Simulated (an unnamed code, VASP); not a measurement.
# Cross-check of ZrNiF6 between VASP and the unnamed code, part 2 of 3

Wanted: the spread between two codes on one cell, functional and k mesh. The cell is taken from a series of runs on this material, whose earlier steps may have relaxed, scaled, displaced or heated it; both programs get it as it stands.

VASP 6.6.1 and the unnamed code.

So far: Starting point; the unnamed code: single point, PBEsol, DFT+U, pair 1.

## 3. VASP: single point, PBEsol, DFT+U, pair 1

Level of this step: PBEsol, DFT+U (Ni d 6 eV), spin-polarised from an antiferromagnetic start; plane waves and PAW (Zr_sv, Ni, F) (VASP).

The same cell, functional, mesh and smearing now go to VASP, with its own data sets.

Lines of VASP's logs that name or quote its potential files are left out.

INCAR

```
SYSTEM = ZrNiF6
PREC = Accurate
ENCUT = 520
EDIFF = 1E-06
NELM = 200
ISMEAR = -1
SIGMA = 0.05
LREAL = .FALSE.
ALGO = Normal
GGA = PS
NBANDS = 88
ISPIN = 2
MAGMOM = -0 0 1.77 -1.77 0.02 -0.02 0.02 -0.02 0.02 -0.02 0.02 -0.02 0.02 -0.02 0.02 -0.02
LDAU = .TRUE.
LDAUTYPE = 2
LDAUL = -1 2 -1
LDAUU = 0 6 0
LDAUJ = 0 0 0
LDAUPRINT = 1
LASPH = .TRUE.
LMAXMIX = 4
LORBIT = 11
LWAVE = .FALSE.
LCHARG = .FALSE.
ISIF = 2
GGA_COMPAT = .FALSE.
KPAR = 4
```

POSCAR

```
ZrNiF6
1.0
    0.0000000000      4.0355146900      4.0355146900
    4.0355146900      0.0000000000      4.0355146900
    8.0710293800      8.0710293800      0.0000000000
Zr Ni F
2 2 12
Direct
    0.0000000000      0.0000000000      0.0000000000
    0.0000000000      0.0000000000      0.5000000000
    0.5000000000      0.5000000000      0.2500000000
    0.5000000000      0.5000000000      0.7500000000
    0.7482297600      0.2517702400      0.1258851200
    0.7482297600      0.2517702400      0.6258851200
    0.2517702400      0.7482297600      0.3741148800
    0.2517702400      0.7482297600      0.8741148800
    0.2517702400      0.7482297600      0.1258851200
    0.2517702400      0.7482297600      0.6258851200
    0.7482297600      0.2517702400      0.3741148800
    0.7482297600      0.2517702400      0.8741148800
    0.2517702400      0.2517702400      0.3741148800
    0.2517702400      0.2517702400      0.8741148800
    0.7482297600      0.7482297600      0.1258851200
    0.7482297600      0.7482297600      0.6258851200
```

KPOINTS

```
Automatic mesh
0
Gamma
6 6 3
0 0 0
```

PAW data sets: Zr_sv, Ni and F (PBE family, release 64).

Command:

```bash
mpirun -np 4 vasp_std
```

Numbers of over 12 decimals in the logs are rounded to 6 here.

Output:

```text
[banner, memory and clock lines left out]
running    4 mpi-ranks, on    1 nodes
 distrk:  each k-point on    1 cores,    4 groups
 distr:  one band on    1 cores,    1 groups

 POSCAR found type information on POSCAR ZrNiF
 POSCAR found :  3 types and      16 ions
|                                                                             |
|               ----> ADVICE to this user running VASP <----                  |
|                                                                             |
|     You enforced a specific xc type in the INCAR file but a different       |
|     [... a line on the potential file left out ...]
|     I HOPE YOU KNOW WHAT YOU ARE DOING!                                     |
|                                                                             |

 LDA part: xc-table for (Slater+PW92), standard interpolation
|                                                                             |
|           W    W    AA    RRRRR   N    N  II  N    N   GGGG   !!!           |
|           W    W   A  A   R    R  NN   N  II  NN   N  G    G  !!!           |
|           W    W  A    A  R    R  N N  N  II  N N  N  G       !!!           |
|           W WW W  AAAAAA  RRRRR   N  N N  II  N  N N  G  GGG   !            |
|           WW  WW  A    A  R   R   N   NN  II  N   NN  G    G                |
|           W    W  A    A  R    R  N    N  II  N    N   GGGG   !!!           |
|                                                                             |
|     Your reciprocal lattice and k-lattice belong to different lattice       |
|     classes:                                                                |
|                                                                             |
|        The reciprocal lattice is rhombohedral (trigonal),                   |
|        whereas your k-lattice is body-centered cubic.                       |
|                                                                             |
|     Results are often still useful ...                                      |
|                                                                             |

 POSCAR, INCAR and KPOINTS ok, starting setup
 FFT: planning ... GRIDC
 FFT: planning ... GRID_SOFT
 FFT: planning ... GRID
 WAVECAR not read
 entering main loop
       N       E                     dE             d eps       ncg     rms          rms(c)
DAV:   1     0.152237021579E+04    0.15224E+04   -0.64147E+04  5632   0.149E+03
DAV:   2     0.903338022995E+02   -0.14320E+04   -0.13076E+04  6160   0.420E+02
DAV:   3    -0.975884950143E+02   -0.18792E+03   -0.18308E+03  6568   0.169E+02
DAV:   4    -0.105901781546E+03   -0.83133E+01   -0.82562E+01  8432   0.354E+01
DAV:   5    -0.106351794508E+03   -0.45001E+00   -0.44941E+00  8864   0.565E+00    0.459E+01
DAV:   6    -0.966178625132E+02    0.97339E+01   -0.52059E+01  8288   0.511E+01    0.283E+01
DAV:   7    -0.980143484632E+02   -0.13965E+01   -0.80065E+00  8176   0.253E+01    0.160E+01
DAV:   8    -0.987352290952E+02   -0.72088E+00   -0.20749E+00  8064   0.135E+01    0.895E+00
DAV:   9    -0.988925208077E+02   -0.15729E+00   -0.38954E-01  7312   0.643E+00    0.156E+00
DAV:  10    -0.988950329010E+02   -0.25121E-02   -0.13026E-01  8136   0.329E+00    0.650E-01
DAV:  11    -0.989009107385E+02   -0.58778E-02   -0.48872E-02  6920   0.111E+00    0.374E-01
DAV:  12    -0.989034257710E+02   -0.25150E-02   -0.35840E-03  7280   0.628E-01    0.102E-01
DAV:  13    -0.989035843826E+02   -0.15861E-03   -0.13947E-03  6312   0.250E-01    0.103E-01
DAV:  14    -0.989036659424E+02   -0.81560E-04   -0.23312E-04  6304   0.143E-01    0.554E-02
DAV:  15    -0.989037073215E+02   -0.41379E-04   -0.47283E-05  7160   0.591E-02    0.400E-02
DAV:  16    -0.989037167702E+02   -0.94487E-05   -0.29796E-05  6608   0.488E-02    0.621E-03
DAV:  17    -0.989037178775E+02   -0.11073E-05   -0.31349E-06  5376   0.109E-02    0.586E-03
DAV:  18    -0.989037179120E+02   -0.34552E-07   -0.75849E-07  3984   0.823E-03
   1 F= -.98903718E+02 E0= -.98903718E+02  d E =-.432243E-11  mag=     0.0000
```

OUTCAR, selected parts (step 3):

```text
ion  position               nearest neighbor table
   1  0.000  0.000  0.000-   5 2.03   8 2.03   9 2.03  12 2.03  14 2.03  15 2.03
   2  0.000  0.000  0.500-   6 2.03   7 2.03  10 2.03  11 2.03  13 2.03  16 2.03
   3  0.500  0.500  0.250-   5 2.00   7 2.00   9 2.00  11 2.00  13 2.00  15 2.00
   4  0.500  0.500  0.750-   6 2.00   8 2.00  10 2.00  12 2.00  14 2.00  16 2.00
   5  0.748  0.252  0.126-   3 2.00   1 2.03
   6  0.748  0.252  0.626-   4 2.00   2 2.03
   7  0.252  0.748  0.374-   3 2.00   2 2.03
   8  0.252  0.748  0.874-   4 2.00   1 2.03
   9  0.252  0.748  0.126-   3 2.00   1 2.03
  10  0.252  0.748  0.626-   4 2.00   2 2.03
  11  0.748  0.252  0.374-   3 2.00   2 2.03
  12  0.748  0.252  0.874-   4 2.00   1 2.03
  13  0.252  0.252  0.374-   3 2.00   2 2.03
  14  0.252  0.252  0.874-   4 2.00   1 2.03
  15  0.748  0.748  0.126-   3 2.00   1 2.03
  16  0.748  0.748  0.626-   4 2.00   2 2.03

  LATTYP: Found a trigonal (rhomboedric) cell.
 ALAT       =     9.8849518400
 COS(alpha) =     0.8333333333

 Subroutine GETGRP returns: Found 12 space group operations
 (whereof 12 operations were pure point group operations)

The static configuration has the point symmetry D_3d.

 Found     16 irreducible k-points:

   k-points           NKPTS =     16   k-points in BZ     NKDIM =     16   number of bands    NBANDS=     88

   dimension x,y,z NGX =    42 NGY =   42 NGZ =   90
   dimension x,y,z NGXF=    84 NGYF=   84 NGZF=  180

   ENCUT  =  520.0 eV  38.22 Ry    6.18 a.u.  10.61 10.61 21.22*2*pi/ulx,y,z

   NELECT =     128.0000    total number of electrons

 k-points in reciprocal lattice and weights: Automatic mesh
   0.00000000  0.00000000  0.00000000       0.009
   0.16666667  0.00000000  0.00000000       0.056
   0.33333333  0.00000000  0.00000000       0.056
   0.50000000  0.00000000  0.00000000       0.028
   0.16666667  0.16666667  0.00000000       0.056
   0.33333333  0.16666667  0.00000000       0.111
   0.50000000  0.16666667  0.00000000       0.111
  -0.33333333  0.16666667  0.00000000       0.111
  -0.16666667  0.16666667  0.00000000       0.056
[...]
-0.16666667  0.00000000  0.33333333       0.056
   0.50000000  0.33333333  0.33333333       0.111

atom =   3  type =  2  l = 2

 onsite density matrix

spin component  1

  0.9843 -0.0000  0.0000 -0.0000 -0.0000
 -0.0000  0.9843  0.0000  0.0000 -0.0000
  0.0000  0.0000  1.0372  0.0000  0.0000
 -0.0000  0.0000  0.0000  0.9843  0.0000
 -0.0000 -0.0000  0.0000  0.0000  1.0372

spin component  2

  0.9830  0.0000  0.0000  0.0000  0.0000
  0.0000  0.9830  0.0000 -0.0000 -0.0000
  0.0000  0.0000  0.1034  0.0000  0.0000
  0.0000 -0.0000  0.0000  0.9830  0.0000
  0.0000 -0.0000  0.0000  0.0000  0.1034

 occupancies and eigenvectors

  o =  0.1034  v =  0.0000  0.0000  0.0000  0.0000  0.0000 -0.0000 -0.0000  0.9999 -0.0000 -0.0141      0.0000  0.0000  0.0000  0.0000  0.0000  0.0000  0.0000  0.0000  0.0000  0.0000
  o =  0.1034  v =  0.0000  0.0000  0.0000  0.0000  0.0000  0.0000 -0.0000 -0.0141  0.0000 -0.9999      0.0000  0.0000  0.0000  0.0000  0.0000  0.0000  0.0000  0.0000  0.0000  0.0000
  o =  0.9830  v =  0.0000  0.0000  0.0000  0.0000  0.0000  0.5774 -0.5774 -0.0000 -0.5774  0.0000      0.0000  0.0000  0.0000  0.0000  0.0000  0.0000  0.0000  0.0000  0.0000  0.0000
  o =  0.9830  v =  0.0000  0.0000  0.0000  0.0000  0.0000 -0.1785 -0.7792 -0.0000  0.6008  0.0000      0.0000  0.0000  0.0000  0.0000  0.0000  0.0000  0.0000  0.0000  0.0000  0.0000
  o =  0.9830  v =  0.0000  0.0000  0.0000  0.0000  0.0000 -0.7968 -0.2438 -0.0000 -0.5529 -0.0000      0.0000  0.0000  0.0000  0.0000  0.0000  0.0000  0.0000  0.0000  0.0000  0.0000
  o =  0.9843  v =  0.0998  0.7517 -0.0000 -0.6519  0.0000  0.0000  0.0000  0.0000  0.0000  0.0000      0.0000  0.0000  0.0000  0.0000  0.0000  0.0000  0.0000  0.0000  0.0000  0.0000
  o =  0.9843  v = -0.8104 -0.3187  0.0000 -0.4916  0.0000  0.0000  0.0000  0.0000  0.0000  0.0000      0.0000  0.0000  0.0000  0.0000  0.0000  0.0000  0.0000  0.0000  0.0000  0.0000
  o =  0.9843  v =  0.5774 -0.5774 -0.0000 -0.5774  0.0000  0.0000  0.0000  0.0000  0.0000  0.0000      0.0000  0.0000  0.0000  0.0000  0.0000  0.0000  0.0000  0.0000  0.0000  0.0000
  o =  1.0372  v =  0.0000  0.0000  1.0000  0.0000 -0.0000  0.0000  0.0000  0.0000  0.0000  0.0000      0.0000  0.0000  0.0000  0.0000  0.0000  0.0000  0.0000  0.0000  0.0000  0.0000
  o =  1.0372  v =  0.0000 -0.0000  0.0000  0.0000  1.0000  0.0000  0.0000  0.0000  0.0000  0.0000      0.0000  0.0000  0.0000  0.0000  0.0000  0.0000  0.0000  0.0000  0.0000  0.0000

atom =   4  type =  2  l = 2

 onsite density matrix

spin component  1

  0.9830  0.0000  0.0000  0.0000 -0.0000
  0.0000  0.9830  0.0000 -0.0000 -0.0000
[...]
6 -78.8016       7 -78.8016       8 -78.8016       9 -78.8016      10 -78.8016
      11 -78.8016      12 -78.8016      13 -78.8016      14 -78.8016      15 -78.8016
      16 -78.8016

 E-fermi :  -1.2226

 spin component 1
 k-point     1 :       0.0000    0.0000    0.0000
  band No.  band energies     occupation
    ...
     60      -2.8550      1.00000
     61      -2.8548      1.00000
     62      -2.8146      1.00000
     63      -2.8146      1.00000
     64      -2.8145      1.00000
     65       3.2860      0.00000
     66       3.2862      0.00000
     67       3.8750      0.00000
     68       3.9016      0.00000
     69       3.9016      0.00000
    ...

 k-point     2 :       0.1667    0.0000    0.0000
  band No.  band energies     occupation
    ...
     60      -2.8744      1.00000
     61      -2.8742      1.00000
     62      -2.8548      1.00000
     63      -2.7678      1.00000
     64      -2.7388      1.00000
     65       3.2785      0.00000
     66       3.3047      0.00000
     67       3.8964      0.00000
     68       3.9057      0.00000
     69       3.9176      0.00000
    ...

 k-point     3 :       0.3333    0.0000    0.0000
  band No.  band energies     occupation
    ...
     60      -2.9082      1.00000
     61      -2.8779      1.00000
     62      -2.8684      1.00000
     63      -2.6326      1.00000
     64      -2.6167      1.00000
     65       3.2803      0.00000
     66       3.3540      0.00000
     67       3.8827      0.00000
     68       3.9185      0.00000
     69       3.9483      0.00000
    ...

 k-point     4 :       0.5000    0.0000    0.0000
  band No.  band energies     occupation
    ...
     60      -2.9145      1.00000
     61      -2.8688      1.00000
     62      -2.8191      1.00000
     63      -2.5857      1.00000
     64      -2.5731      1.00000
     65       3.2897      0.00000
     66       3.3847      0.00000
     67       3.8750      0.00000
     68       3.9130      0.00000
     69       3.9626      0.00000
    ...

 k-point     5 :       0.1667    0.1667    0.0000
  band No.  band energies     occupation
    ...
     60      -2.9220      1.00000
     61      -2.8829      1.00000
     62      -2.8157      1.00000
     63      -2.7596      1.00000
     64      -2.7412      1.00000
     65       3.2869      0.00000
     66       3.2892      0.00000
     67       3.9043      0.00000
     68       3.9089      0.00000
     69       3.9242      0.00000
    ...

 k-point     6 :       0.3333    0.1667    0.0000
  band No.  band energies     occupation
    ...
     60      -2.9197      1.00000
     61      -2.8665      1.00000
     62      -2.7591      1.00000
     63      -2.7477      1.00000
     64      -2.6259      1.00000
     65       3.2823      0.00000
     66       3.3307      0.00000
     67       3.9053      0.00000
     68       3.9259      0.00000
     69       3.9530      0.00000
    ...

  Total       -6.7759289     -6.7759289     -6.7759289      0.0000967     -0.0000967     -0.0000967
  in kB      -41.2973928    -41.2973928    -41.2973928      0.0005892     -0.0005892     -0.0005892
  external PRESSURE =     -41.2973928 kB  Pullay stress =       0.0000000 kB

  energy-cutoff  :      520.00
  volume of cell :      262.88
      direct lattice vectors                 reciprocal lattice vectors
     0.000000000  4.035514690  4.035514690    -0.123899933  0.123899933  0.123899933
     4.035514690  0.000000000  4.035514690     0.123899933 -0.123899933  0.123899933
     8.071029380  8.071029380  0.000000000     0.061949967  0.061949967 -0.061949967

 POSITION                                       TOTAL-FORCE (eV/Angst)
 -----------------------------------------------------------------------------------
      0.00000      0.00000      0.00000        -0.000000      0.000000      0.000000
      4.03551      4.03551      0.00000        -0.000000      0.000000      0.000000
      4.03551      4.03551      4.03551        -0.000000      0.000000      0.000000
      8.07103      8.07103      4.03551        -0.000000      0.000000      0.000000
      2.03205      4.03551      4.03551        -0.187545     -0.000327      0.000327
      6.06756      8.07103      4.03551        -0.187545     -0.000327      0.000327
      6.03898      4.03551      4.03551         0.187545      0.000327     -0.000327
     10.07450      8.07103      4.03551         0.187545      0.000327     -0.000327
      4.03551      2.03205      4.03551        -0.000327     -0.187545      0.000327
      8.07103      6.06756      4.03551        -0.000327     -0.187545      0.000327
      4.03551      6.03898      4.03551         0.000327      0.187545     -0.000327
      8.07103     10.07450      4.03551         0.000327      0.187545     -0.000327
      4.03551      4.03551      2.03205         0.000327      0.000327     -0.187545
      8.07103      8.07103      2.03205         0.000327      0.000327     -0.187545
      4.03551      4.03551      6.03898        -0.000327     -0.000327      0.187545
      8.07103      8.07103      6.03898        -0.000327     -0.000327      0.187545
 -----------------------------------------------------------------------------------
    total drift:                                0.000000     -0.000000      0.000000

  FREE ENERGIE OF THE ION-ELECTRON SYSTEM (eV)
  ---------------------------------------------------
  free  energy   TOTEN  =       -98.9037179120 eV

  energy  without entropy=      -98.9037179120  energy(sigma->0) =      -98.90371791

 total charge
# of ion       s       p       d       tot
------------------------------------------
    1        2.170   6.066   1.277   9.513
    2        2.170   6.066   1.277   9.513
    3        0.277   0.367   8.157   8.802
    4        0.277   0.367   8.157   8.802
    5        1.733   4.363   0.000   6.096
    6        1.733   4.363   0.000   6.096
    7        1.733   4.363   0.000   6.096
    8        1.733   4.363   0.000   6.096
    9        1.733   4.363   0.000   6.096
   10        1.733   4.363   0.000   6.096
   11        1.733   4.363   0.000   6.096
   12        1.733   4.363   0.000   6.096
   13        1.733   4.363   0.000   6.096
   14        1.733   4.363   0.000   6.096
   15        1.733   4.363   0.000   6.096
   16        1.733   4.363   0.000   6.096
--------------------------------------------------
tot         25.692  65.227  18.869 109.787

 magnetization (x)
# of ion       s       p       d       tot
------------------------------------------
    1        0.000   0.000   0.000   0.000
    2        0.000   0.000   0.000   0.000
    3        0.005   0.005   1.869   1.879
    4       -0.005  -0.005  -1.869  -1.879
    5        0.002   0.015   0.000   0.017
    6       -0.002  -0.015   0.000  -0.017
    7        0.002   0.015   0.000   0.017
    8       -0.002  -0.015   0.000  -0.017
    9        0.002   0.015   0.000   0.017
   10       -0.002  -0.015   0.000  -0.017
   11        0.002   0.015   0.000   0.017
   12       -0.002  -0.015   0.000  -0.017
   13        0.002   0.015   0.000   0.017
   14       -0.002  -0.015   0.000  -0.017
   15        0.002   0.015   0.000   0.017
   16       -0.002  -0.015   0.000  -0.017
--------------------------------------------------
tot          0.000   0.000  -0.000  -0.000

[... 1 further part left out ...]
```

The run ends at a pressure of -4.13 GPa, with forces up to 0.19 eV/Å.

## 4. Differences

Known differences besides the potentials themselves: VASP starts from the moments at which the unnamed code ended; U acts on the PAW sphere in VASP and on atomic orbitals in the unnamed code, so only states and trends compare; the data sets hold 144 valence electrons in the unnamed code (on its default PAW (the set named soft_2) files) and 128 in VASP; the cutoff is 420 eV in the unnamed code and 520 eV in VASP; the unnamed code makes its cores anew for this functional, VASP keeps those of its PBE data sets; site moments are counted in spheres of each program's own size. Total energies have different zeros and are not compared.

The two programs side by side:

```csv
quantity,unnamed code,VASP,difference
gap on the k mesh (eV),5.788,5.845,-0.057
moment on Ni4 (μB),-1.76,-1.88,+0.11
moment on Ni3 (μB),1.76,1.88,-0.11
```

A gap on the mesh is an upper bound, since the band edges may lie between its points.

## 5. The unnamed code: single point, PBEsol, DFT+U, pair 2

A single point takes one fixed geometry, so differences don't come from the geometry; what else differs is listed under the comparison. The cell compared in this pair holds 270.77 Å³, against 262.88 Å³ for the pair before.

The cell is taken from a series of runs on this material, whose earlier steps may have relaxed, scaled, displaced or heated it; both programs get it as it stands.

input.yaml

```yaml
crystal:
  lattice:
    - [0.0, 4.07547028, 4.07547028]
    - [4.07547028, 0.0, 4.07547028]
    - [8.15094056, 8.15094056, 0.0]
  atoms:
    - { symbol: Zr, position: [0.0, 0.0, 0.0] }
    - { symbol: Zr, position: [0.0, 0.0, 0.5] }
    - { symbol: Ni, position: [0.5, 0.5, 0.25], spin: 1.8 }
    - { symbol: Ni, position: [0.5, 0.5, 0.75], spin: -1.8 }
    - { symbol: F, position: [0.74822976, 0.25177024, 0.12588512] }
    - { symbol: F, position: [0.74822976, 0.25177024, 0.62588512] }
    - { symbol: F, position: [0.25177024, 0.74822976, 0.37411488] }
    - { symbol: F, position: [0.25177024, 0.74822976, 0.87411488] }
    - { symbol: F, position: [0.25177024, 0.74822976, 0.12588512] }
    - { symbol: F, position: [0.25177024, 0.74822976, 0.62588512] }
    - { symbol: F, position: [0.74822976, 0.25177024, 0.37411488] }
    - { symbol: F, position: [0.74822976, 0.25177024, 0.87411488] }
    - { symbol: F, position: [0.25177024, 0.25177024, 0.37411488] }
    - { symbol: F, position: [0.25177024, 0.25177024, 0.87411488] }
    - { symbol: F, position: [0.74822976, 0.74822976, 0.12588512] }
    - { symbol: F, position: [0.74822976, 0.74822976, 0.62588512] }
magnetization:
  spin_polarized: true
kpoints:
  mp_grid: { grid: [6, 6, 3] }
  band_path:
    path:
      - [0.0, 0.0, 0.0]
      - [0.0, 0.0, -0.5]
      - [0.3125, 0.625, 0.125]
      - [0.3125, 0.6875, 0.5]
      - [0.5, 0.5, 0.5]
      - [0.0, 0.0, 0.0]
      - [0.34375, 0.6875, 0.6875]
    npoints: 11
hamiltonian:
  xc: pbesol
  hubbard:
    sites: [{ species: Ni, l: d, u_eff: 6.0, starting_ns: occupation_matrices }]
    projectors: ortho-atomic
scf:
  occupations: { method: fermi_dirac, width: 0.05 }
  lower_state_search: "off"
output:
  write_bands: true
  eigenstates:
    nscf_kmesh: { grid: [8, 8, 4] }
    top_band: c144
    exchange_couplings: { magnetic: [{ species: Ni }], moments: rigid }
```

Command:

```bash
dft run input.yaml --threads 4 --pin off --max-ram 8192MiB --backend cpu --events-out ev --progress --plain --runs-dir out
```

Output:

```text
[...]
Crystal: 16 atoms, lattice volume = 270.765 Å³
Basis set: ecut = 420 eV, 5323 PW (Γ)
Bands: 90, of which v1, the nominal top of the filled ones, is band 72 counted from 1 (71 counted from 0)
Symmetry: 12 space group operations
[...]
k-points: 16 of 108
[...]
Starting moments: Σ|m| = 3.6 μB on 2 of 16 sites
[...]
k-point 1 ↑: bands = [... 68 lower, -0.3744, -0.3433, -0.3433, -0.3262, 5.5530, 5.5530, 6.2213, 6.2441, ... 14 higher]
  k-point 2 ↑: bands = [... 68 lower, -0.3466, -0.3333, -0.3266, -0.3053, 5.5535, 5.5788, 6.2405, 6.2441, ... 14 higher]
  k-point 15 ↓: bands = [... 68 lower, -0.3659, -0.2092, -0.2090, -0.1993, 5.5922, 5.6085, 6.2659, 6.2768, ... 14 higher]
Occupation matrices written to <dir>
[key lines of the parts left out:]
SCF converged after 13 iterations
Magnetization: 0.0000 μB (72.0000 up, 72.0000 down)
Free energy (F): -29484.213444 eV
Fermi energy:    2.691221 eV
```

Elapsed: 78 s, on 4 threads of Intel Xeon Platinum 8488C (Sapphire Rapids), shared host; peak memory 3 GiB.

(Part 2 of 3 ends here.)

[Lines on the potential files, build, host, timing and source positions are cut from VASP's logs without a mark.]

[Logs are printed without paths, hosts, clocks, repeated set-up lines and the standing remarks that a program may print on its own settings, such as how far it seeks lower states.]

[Hosts, paths, dates, database ids (printed as entryN), source tags and the programs' standing remarks are cut or masked in the printed files.]

[VASP runs that did not converge can be left out without a line of their own.]
